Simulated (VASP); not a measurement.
# ZnCd (Pm-3m) in VASP: notebook

The runs below take ZnCd through single point, relaxation of cell and atoms, with PBE.

Everything below comes from runs of VASP 6.6.1. Logs are shortened: lines on timing, memory, paths and dates and some standing lists are left out, and cuts for length are marked.

### Step 1. The cell of the first run

It takes space group Pm-3m (No. 221, cubic). The conventional cell has a = 3.394 Å, b = 3.394 Å, c = 3.394 Å, α = 90.00°, β = 90.00°, γ = 90.00°. Zn (site symmetry m-3m) is surrounded by 8 Cd at 2.94 Å. Around Cd (site symmetry m-3m) lie 8 Zn at 2.94 Å.

The cell comes from a database or a generator and needn't be the stable form of this composition.

### Step 2. Single point, PBE (Mg -> Zn on all its sites, cell and atoms relaxed)

INCAR

```
PREC     = Accurate       # precision mode
ENCUT    = 520            # plane-wave cutoff, eV
EDIFF    = 1E-6           # SCF threshold, eV
ISMEAR   = 0              # smearing method
SIGMA    = 0.1            # smearing width, eV
LREAL    = False          # projectors in reciprocal space
LASPH    = True           # aspherical terms in the spheres
NELM     = 100            # most SCF steps
ALGO     = Normal         # electronic algorithm
ISIF     = 2              # what is computed and relaxed
LWAVE    = False          # write WAVECAR
LCHARG   = True           # write CHGCAR
GGA      = PE             # functional
LELF     = True           # ELF
LVHAR    = True         
NBANDS   = 19             # bands
```

KPOINTS

```
Automatic mesh
0
Gamma
  12 12 12
```

POSCAR

```
ZnCd
1.0
    3.3937452933      0.0000000000      0.0000000000
    0.0000000000      3.3937452933      0.0000000000
    0.0000000000      0.0000000000      3.3937452933
Zn Cd
1 1
Direct
    0.5000000000      0.5000000000      0.5000000000
    0.0000000000      0.0000000000      0.0000000000
```

Potentials or basis: VASP PAW PBE potentials, release 64 (Zn, Cd).

Run with:

```sh
> cat potpaw_PBE.64/Zn/POTCAR potpaw_PBE.64/Cd/POTCAR > POTCAR
> mpirun -np 1 vasp_std > vasp.out
```

OUTCAR:

```text
PREC = Accurate
   ENCUT = 520
   EDIFF = 1E-6
   ISMEAR = 0
   LREAL = False
   LASPH = True
   NELM = 100
   ISIF = 2
   GGA = PE

 ion  position               nearest neighbor table
   1  0.500  0.500  0.500-   2 2.94   2 2.94   2 2.94   2 2.94   2 2.94   2 2.94   2 2.94   2 2.94

   2  0.000  0.000  0.000-   1 2.94   1 2.94   1 2.94   1 2.94   1 2.94   1 2.94   1 2.94   1 2.94

  LATTYP: Found a simple cubic cell.
 ALAT       =     3.3937452933

  Lattice vectors:

 A1 = (   3.3937452933,   0.0000000000,   0.0000000000)
 A2 = (   0.0000000000,   3.3937452933,   0.0000000000)
 A3 = (   0.0000000000,   0.0000000000,   3.3937452933)

Analysis of symmetry for initial positions (statically):
=====================================================================
 Subroutine PRICEL returns:
 Original cell was already a primitive cell.

 Routine SETGRP: Setting up the symmetry group for a
 simple cubic supercell.

 Subroutine GETGRP returns: Found 48 space group operations
 (whereof 48 operations were pure point group operations)
 out of a pool of 48 trial point group operations.

The static configuration has the point symmetry O_h .

Analysis of symmetry for dynamics (positions and initial velocities):
=====================================================================
 Subroutine PRICEL returns:
 Original cell was already a primitive cell.

 Routine SETGRP: Setting up the symmetry group for a
 simple cubic supercell.

 Subroutine GETGRP returns: Found 48 space group operations
 (whereof 48 operations were pure point group operations)
 out of a pool of 48 trial point group operations.

The dynamic configuration has the point symmetry O_h .

 Subroutine INISYM returns: Found 48 space group operations
 (whereof 48 operations are pure point group operations),
 and found     1 'primitive' translations

----------------------------------------------------------------------------------------

                                     Primitive cell

  volume of cell :      39.0875

  direct lattice vectors                    reciprocal lattice vectors
     3.393745293  0.000000000  0.000000000     0.294659709  0.000000000  0.000000000
     0.000000000  3.393745293  0.000000000     0.000000000  0.294659709  0.000000000
     0.000000000  0.000000000  3.393745293     0.000000000  0.000000000  0.294659709

  length of vectors
     3.393745293  3.393745293  3.393745293     0.294659709  0.294659709  0.294659709

  position of ions in fractional coordinates (direct lattice)
     0.500000000  0.500000000  0.500000000
     0.000000000  0.000000000  0.000000000

  ion indices of the primitive-cell ions
   primitive index   ion index
                 1           1
                 2           2

----------------------------------------------------------------------------------------

 KPOINTS: Automatic mesh

Automatic generation of k-mesh.
 Grid dimensions read from file:
 generate k-points for:   12   12   12

 Generating k-lattice:

  Cartesian coordinates                     Fractional coordinates (reciprocal lattice)
     0.024554976  0.000000000  0.000000000     0.083333333  0.000000000  0.000000000
     0.000000000  0.024554976  0.000000000     0.000000000  0.083333333  0.000000000
     0.000000000  0.000000000  0.024554976     0.000000000  0.000000000  0.083333333

  Length of vectors
     0.024554976  0.024554976  0.024554976

  Shift w.r.t. Gamma in fractional coordinates (k-lattice)
     0.000000000  0.000000000  0.000000000

 Subroutine IBZKPT returns following result:
 ===========================================

 Found     84 irreducible k-points:

 Following reciprocal coordinates:
            Coordinates               Weight
  0.000000  0.000000  0.000000      1.000000
  0.083333  0.000000  0.000000      6.000000
  0.166667  0.000000  0.000000      6.000000
  0.250000  0.000000  0.000000      6.000000
  0.333333  0.000000  0.000000      6.000000
  0.416667  0.000000  0.000000      6.000000
[... 16 lines left out ...]
  0.333333  0.333333  0.000000     12.000000
  0.416667  0.333333  0.000000     24.000000
 [... further k-points ...]
   k-points           NKPTS =     84   k-points in BZ     NKDIM =     84   number of bands    NBANDS=     19
   number of dos      NEDOS =    301   number of ions     NIONS =      2
   total plane-waves  NPLWV =  21952
   dimension x,y,z NGX =    28 NGY =   28 NGZ =   28
   dimension x,y,z NGXF=    56 NGYF=   56 NGZF=   56
   ions per type =               1   1
   NGX,Y,Z   is equivalent  to a cutoff of  13.72, 13.72, 13.72 a.u.
   NGXF,Y,Z  is equivalent  to a cutoff of  27.43, 27.43, 27.43 a.u.
 SYSTEM =  unknown system
   PREC   = accura    normal or accurate (medium, high low for compatibility)
   ISTART =      0    job   : 0-new  1-cont  2-samecut
   ICHARG =      2    charge: 1-file 2-atom 10-const
   ISPIN  =      1    spin polarized calculation?
   LNONCOLLINEAR =      F non collinear calculations
   LSORBIT =      F    spin-orbit coupling
   LASPH  =      T    aspherical Exc in radial PAW
   ENCUT  =  520.0 eV  38.22 Ry    6.18 a.u.   6.31  6.31  6.31*2*pi/ulx,y,z
   NELM   =    100;   NELMIN=  2; NELMDL= -5     # of ELM steps
   EDIFF  = 0.1E-05   stopping-criterion for ELM
   LREAL  =      F    real-space projection
   EDIFFG = 0.1E-04   stopping-criterion for IOM
   NSW    =      0    number of steps for IOM
   IBRION =     -1    ionic relax: 0-MD 1-quasi-New 2-CG
   NFREE  =      0    steps in history (QN), initial steepest desc. (CG)
   ISIF   =      2    stress and relaxation
   ISYM   =      2    0-nonsym 1-usesym 2-fastsym
   POTIM  = 0.5000    time-step for ionic-motion
   TEBEG  =    0.0;   TEEND  =   0.0 temperature during run
   PSTRESS=    0.0 pullay stress
   NELECT =      24.0000    total number of electrons
   NUPDOWN=      -1.0000    fix difference up-down
   EMIN   =  10.00;   EMAX   =-10.00  energy-range for DOS
   EFERMI =   0.00;   METHOD = LEGACY
   ISMEAR =     0;   SIGMA  =   0.10  broadening in eV -4-tet -1-fermi 0-gaus
   EFERMI_NEDOS =   21; number of points for ismear=-14 and -15
   IALGO  =     38    algorithm
   IMIX   =      4    mixing-type and parameters
     AMIX     =   0.40;   BMIX     =  1.00
     AMIX_MAG =   1.60;   BMIX_MAG =  1.00
  volume/ion in A,a.u.               =      19.54       131.89
  Fermi-wavevector in a.u.,A,eV,Ry     =   1.391445  2.629450 26.342495  1.936119
  Thomas-Fermi vector in A             =   2.515283
   LORBIT       =      0    0 simple, 1 ext, 2 COOP (PROOUT), +10 PAW based schemes
   GGA     = PE    functional components
   LHFCALC =     F    Hartree Fock is set to
   AEXX    =    0.0000 exact exchange contribution
   IVDW    =     0    specifies the selected vdW correction
   LEPSILON=     F    determine dielectric tensor
   LRPA    =     F    only Hartree local field effects (RPA)
 non-spin polarized calculation
 Gauss-broadening in eV      SIGMA  =   0.10
  energy-cutoff  :      520.00
  volume of cell :       39.09
 maximum number of plane-waves:      1074
 NGX is ok and might be reduce to    28
   NGX = 13   NGY = 13   NGZ = 13

 number of electron      23.9999984 magnetization

 Free energy of the ion-electron system (eV)
  ---------------------------------------------------
  ext. energy  EPLUGINS =         0.00000000
  ---------------------------------------------------
  free energy    TOTEN  =        -1.60451327 eV

  energy without entropy =       -1.59901274  energy(sigma->0) =       -1.60176301

 E-fermi :   2.6933     XC(G=0): -10.9574

 val. band max:        2.6774396250   @ k =   0.5000   0.4167   0.0000
 cond. band min:       2.7051091042   @ k =   0.2500   0.2500   0.0000
 fundamental gap:      0.0276694792
 Fermi energy:         2.6933160840

 k-point     1 :       0.0000    0.0000    0.0000
  band No.  band energies     occupation
      1      -6.7202      2.00000
      2      -6.7202      2.00000
      3      -6.4887      2.00000
      4      -6.1351      2.00000
      5      -6.1351      2.00000
      6      -6.1351      2.00000
[... 11 lines left out ...]
     18      19.4566      0.00000
     19      19.4566      0.00000

 k-point     2 :       0.0833    0.0000    0.0000
  band No.  band energies     occupation
      1      -6.7101      2.00000
      2      -6.6925      2.00000
      3      -6.3899      2.00000
      4      -6.1439      2.00000
      5      -6.1439      2.00000
      6      -6.1284      2.00000
[... 11 lines left out ...]
     18      18.5902      0.00000
     19      18.6105      0.00000

 k-point     3 :       0.1667    0.0000    0.0000
  band No.  band energies     occupation
      1      -6.6819      2.00000
      2      -6.6229      2.00000
      3      -6.1681      2.00000
      4      -6.1681      2.00000
      5      -6.1100      2.00000
      6      -6.0900      2.00000
[... 11 lines left out ...]
     18      16.9138      0.00000
     19      16.9138      0.00000

 k-point     4 :       0.2500    0.0000    0.0000
  band No.  band energies     occupation
      1      -6.6424      2.00000
      2      -6.5311      2.00000
      3      -6.2015      2.00000
      4      -6.2015      2.00000
      5      -6.0842      2.00000
      6      -5.6093      2.00000
[... 11 lines left out ...]
     18      15.1982      0.00000
     19      15.3819      0.00000

 k-point     5 :       0.3333    0.0000    0.0000
  band No.  band energies     occupation
      1      -6.6014      2.00000
      2      -6.4383      2.00000
      3      -6.2352      2.00000
      4      -6.2352      2.00000
      5      -6.0574      2.00000
      6      -5.0858      2.00000
[... 11 lines left out ...]
     18      13.5692      0.00000
     19      14.0900      0.00000
[... 334 lines left out ...]
      2      -6.5115      2.00000
      3      -6.3157      2.00000
      4      -6.2117      2.00000
      5      -6.1268      2.00000
      6      -4.7874      2.00000
[... 11 lines left out ...]
     18      13.8193      0.00000
     19      17.2418      0.00000

 k-point    22 :       0.5000    0.2500    0.0000
  band No.  band energies     occupation
      1      -6.6112      2.00000
      2      -6.5052      2.00000
      3      -6.3261      2.00000
      4      -6.2187      2.00000
      5      -6.0987      2.00000
      6      -4.7888      2.00000
[... 11 lines left out ...]
     18      13.2941      0.00000
     19      17.4163      0.00000

 k-point    23 :       0.3333    0.3333    0.0000
  band No.  band energies     occupation
      1      -6.6477      2.00000
      2      -6.5146      2.00000
      3      -6.3174      2.00000
      4      -6.2513      2.00000
      5      -6.0788      2.00000
      6      -4.8037      2.00000
[... 11 lines left out ...]
     18      14.4255      0.00000
     19      17.1278      0.00000

 k-point    24 :       0.4167    0.3333    0.0000
  band No.  band energies     occupation
      1      -6.7192      2.00000
      2      -6.5059      2.00000
      3      -6.3424      2.00000
      4      -6.2896      2.00000
      5      -5.9881      2.00000
      6      -4.8150      2.00000
[... 11 lines left out ...]
     18      13.8803      0.00000
     19      17.2749      0.00000

 [... further k-points ...]

------------------------ aborting loop because EDIFF is reached ----------------------------------------

  FORCE on cell =-STRESS in cart. coord.  units (eV):
  Direction    XX          YY          ZZ          XY          YZ          ZX
  --------------------------------------------------------------------------------------
  -------------------------------------------------------------------------------------
  Total        0.0543450      0.0543450      0.0543450      0.0000000     -0.0000000      0.0000000
  in kB        2.2275768      2.2275768      2.2275768      0.0000000     -0.0000000      0.0000000
  external PRESSURE =       2.2275768 kB  Pullay stress =       0.0000000 kB

 VOLUME and BASIS-vectors are now :
 -----------------------------------------------------------------------------
  energy-cutoff  :      520.00
  volume of cell :       39.09
      direct lattice vectors                 reciprocal lattice vectors
     3.393745293  0.000000000  0.000000000     0.294659709  0.000000000  0.000000000
     0.000000000  3.393745293  0.000000000     0.000000000  0.294659709  0.000000000
     0.000000000  0.000000000  3.393745293     0.000000000  0.000000000  0.294659709

 POSITION                                       TOTAL-FORCE (eV/Angst)
 -----------------------------------------------------------------------------------
      1.69687      1.69687      1.69687         0.000000      0.000000      0.000000
      0.00000      0.00000      0.00000         0.000000      0.000000      0.000000
 -----------------------------------------------------------------------------------
    total drift:                                0.000000      0.000000      0.000000

  FREE ENERGIE OF THE ION-ELECTRON SYSTEM (eV)
  ---------------------------------------------------
  free  energy   TOTEN  =        -1.6045132706 eV

  energy  without entropy=       -1.5990127396  energy(sigma->0) =       -1.60176301
```

Run time: 24 s. Hardware: 1 thread of Intel Xeon Platinum 8488C (Sapphire Rapids), shared host; peak memory 0.2 GiB.

Results:

```
Free energy            : -1.6045 eV
Pressure               : 0.2 GPa
Band gap on the k mesh : none (metal or under the smearing width)
```

Levels at points of the mesh, in eV from the Fermi level:
```
           k point  band 9  band 10  band 11  band 12  band 13  band 14  band 15  band 16
(0.00, 0.00, 0.00)   -7.18    -7.18    -7.18     3.63     3.63     3.63     5.87     8.09
(0.50, 0.00, 0.00)   -7.39    -7.28    -5.48    -5.12     7.66     7.66     8.26     8.26
(0.50, 0.50, 0.00)   -7.15    -7.15    -2.20    -2.20    -1.29    -0.83     8.77    10.86
(0.50, 0.50, 0.50)   -7.17    -7.17     0.27     2.09     2.14     2.14     2.14     2.35
```

### Step 3. Relaxation of cell and atoms, PBE (Mg -> Zn on all its sites, in the parent's cell)

INCAR

```
SYSTEM = ZnCd
ALGO = Normal ; EDIFF = 1E-6
EDIFFG = -0.01 ; ENCUT = 600
GGA = PE ; IBRION = 2
ISIF = 3 ; ISMEAR = 0
LASPH = .TRUE. ; LCHARG = .FALSE.
LREAL = .FALSE. ; LWAVE = .FALSE.
NELM = 100 ; NSW = 80
PREC = Accurate ; SIGMA = 0.1
```

KPOINTS

```
k-points
0
G
  12 12 12
  0 0 0
```

POSCAR

```
ZnCd
1.0
    3.3532126000      0.0000000000      0.0000000000
    0.0000000000      3.3532126000      0.0000000000
    0.0000000000      0.0000000000      3.3532126000
Zn Cd
1 1
Direct
    0.5000000000      0.5000000000      0.5000000000
    0.0000000000      0.0000000000      0.0000000000
```

Potentials or basis: VASP PAW PBE potentials, release 64 (Zn, Cd).

Run with:

```sh
> cat potpaw_PBE.64/Zn/POTCAR potpaw_PBE.64/Cd/POTCAR > POTCAR
> mpirun -np 1 vasp_std > vasp.out
```

Wall time 50 s (1 thread of Intel Xeon Platinum 8488C (Sapphire Rapids), shared host); peak memory 0.21 GiB.

Results (log left out):

- Free energy: -1.6032 eV
- Relaxed volume: 19.64 Å³/atom
- Relaxed cell: a = 3.400 Å, b = 3.400 Å, c = 3.400 Å, α = 90.00°, β = 90.00°, γ = 90.00°
- Space group after relaxing (to 0.05 Å): Pm-3m (No. 221)
- Energy gained by relaxing: 4.2 meV/atom
- Ionic steps: 3
- Pressure after relaxing: 0.0 GPa
- Band gap on the k mesh: none (metal or under the smearing width)

Step by step:
| step | energy change (eV) | largest force (eV/Å) | pressure (GPa) | volume (Å³) |
| --- | --- | --- | --- | --- |
| 1 | 0.0000 | 0.0000 | 1.89 | 37.70 |
| 2 | -0.0081 | 0.0000 | 0.33 | 38.93 |
| 3 | -0.0083 | 0.0000 | -0.04 | 39.29 |

Final structure:
```
Zn Cd
1.0
     3.39952    0.00000    0.00000
     0.00000    3.39952    0.00000
     0.00000    0.00000    3.39952
Zn Cd
1 1
Direct
  0.50000 0.50000 0.50000
  0.00000 0.00000 0.00000
```

Levels at points of the mesh, in eV from the Fermi level:
```
           k point  band 8  band 9  band 10  band 11  band 12  band 13  band 14  band 15  band 16
(0.00, 0.00, 0.00)   -7.37   -7.17    -7.17    -7.17     3.63     3.63     3.63     5.82     8.07
(0.50, 0.00, 0.00)   -7.38   -7.38    -7.27    -5.46    -5.10     7.64     7.64     8.23     8.23
(0.50, 0.50, 0.00)   -7.16   -7.14    -7.14    -2.18    -2.18    -1.30    -0.83     8.75    10.84
(0.50, 0.50, 0.50)   -7.55   -7.16    -7.16     0.26     2.06     2.14     2.14     2.14     2.34
```
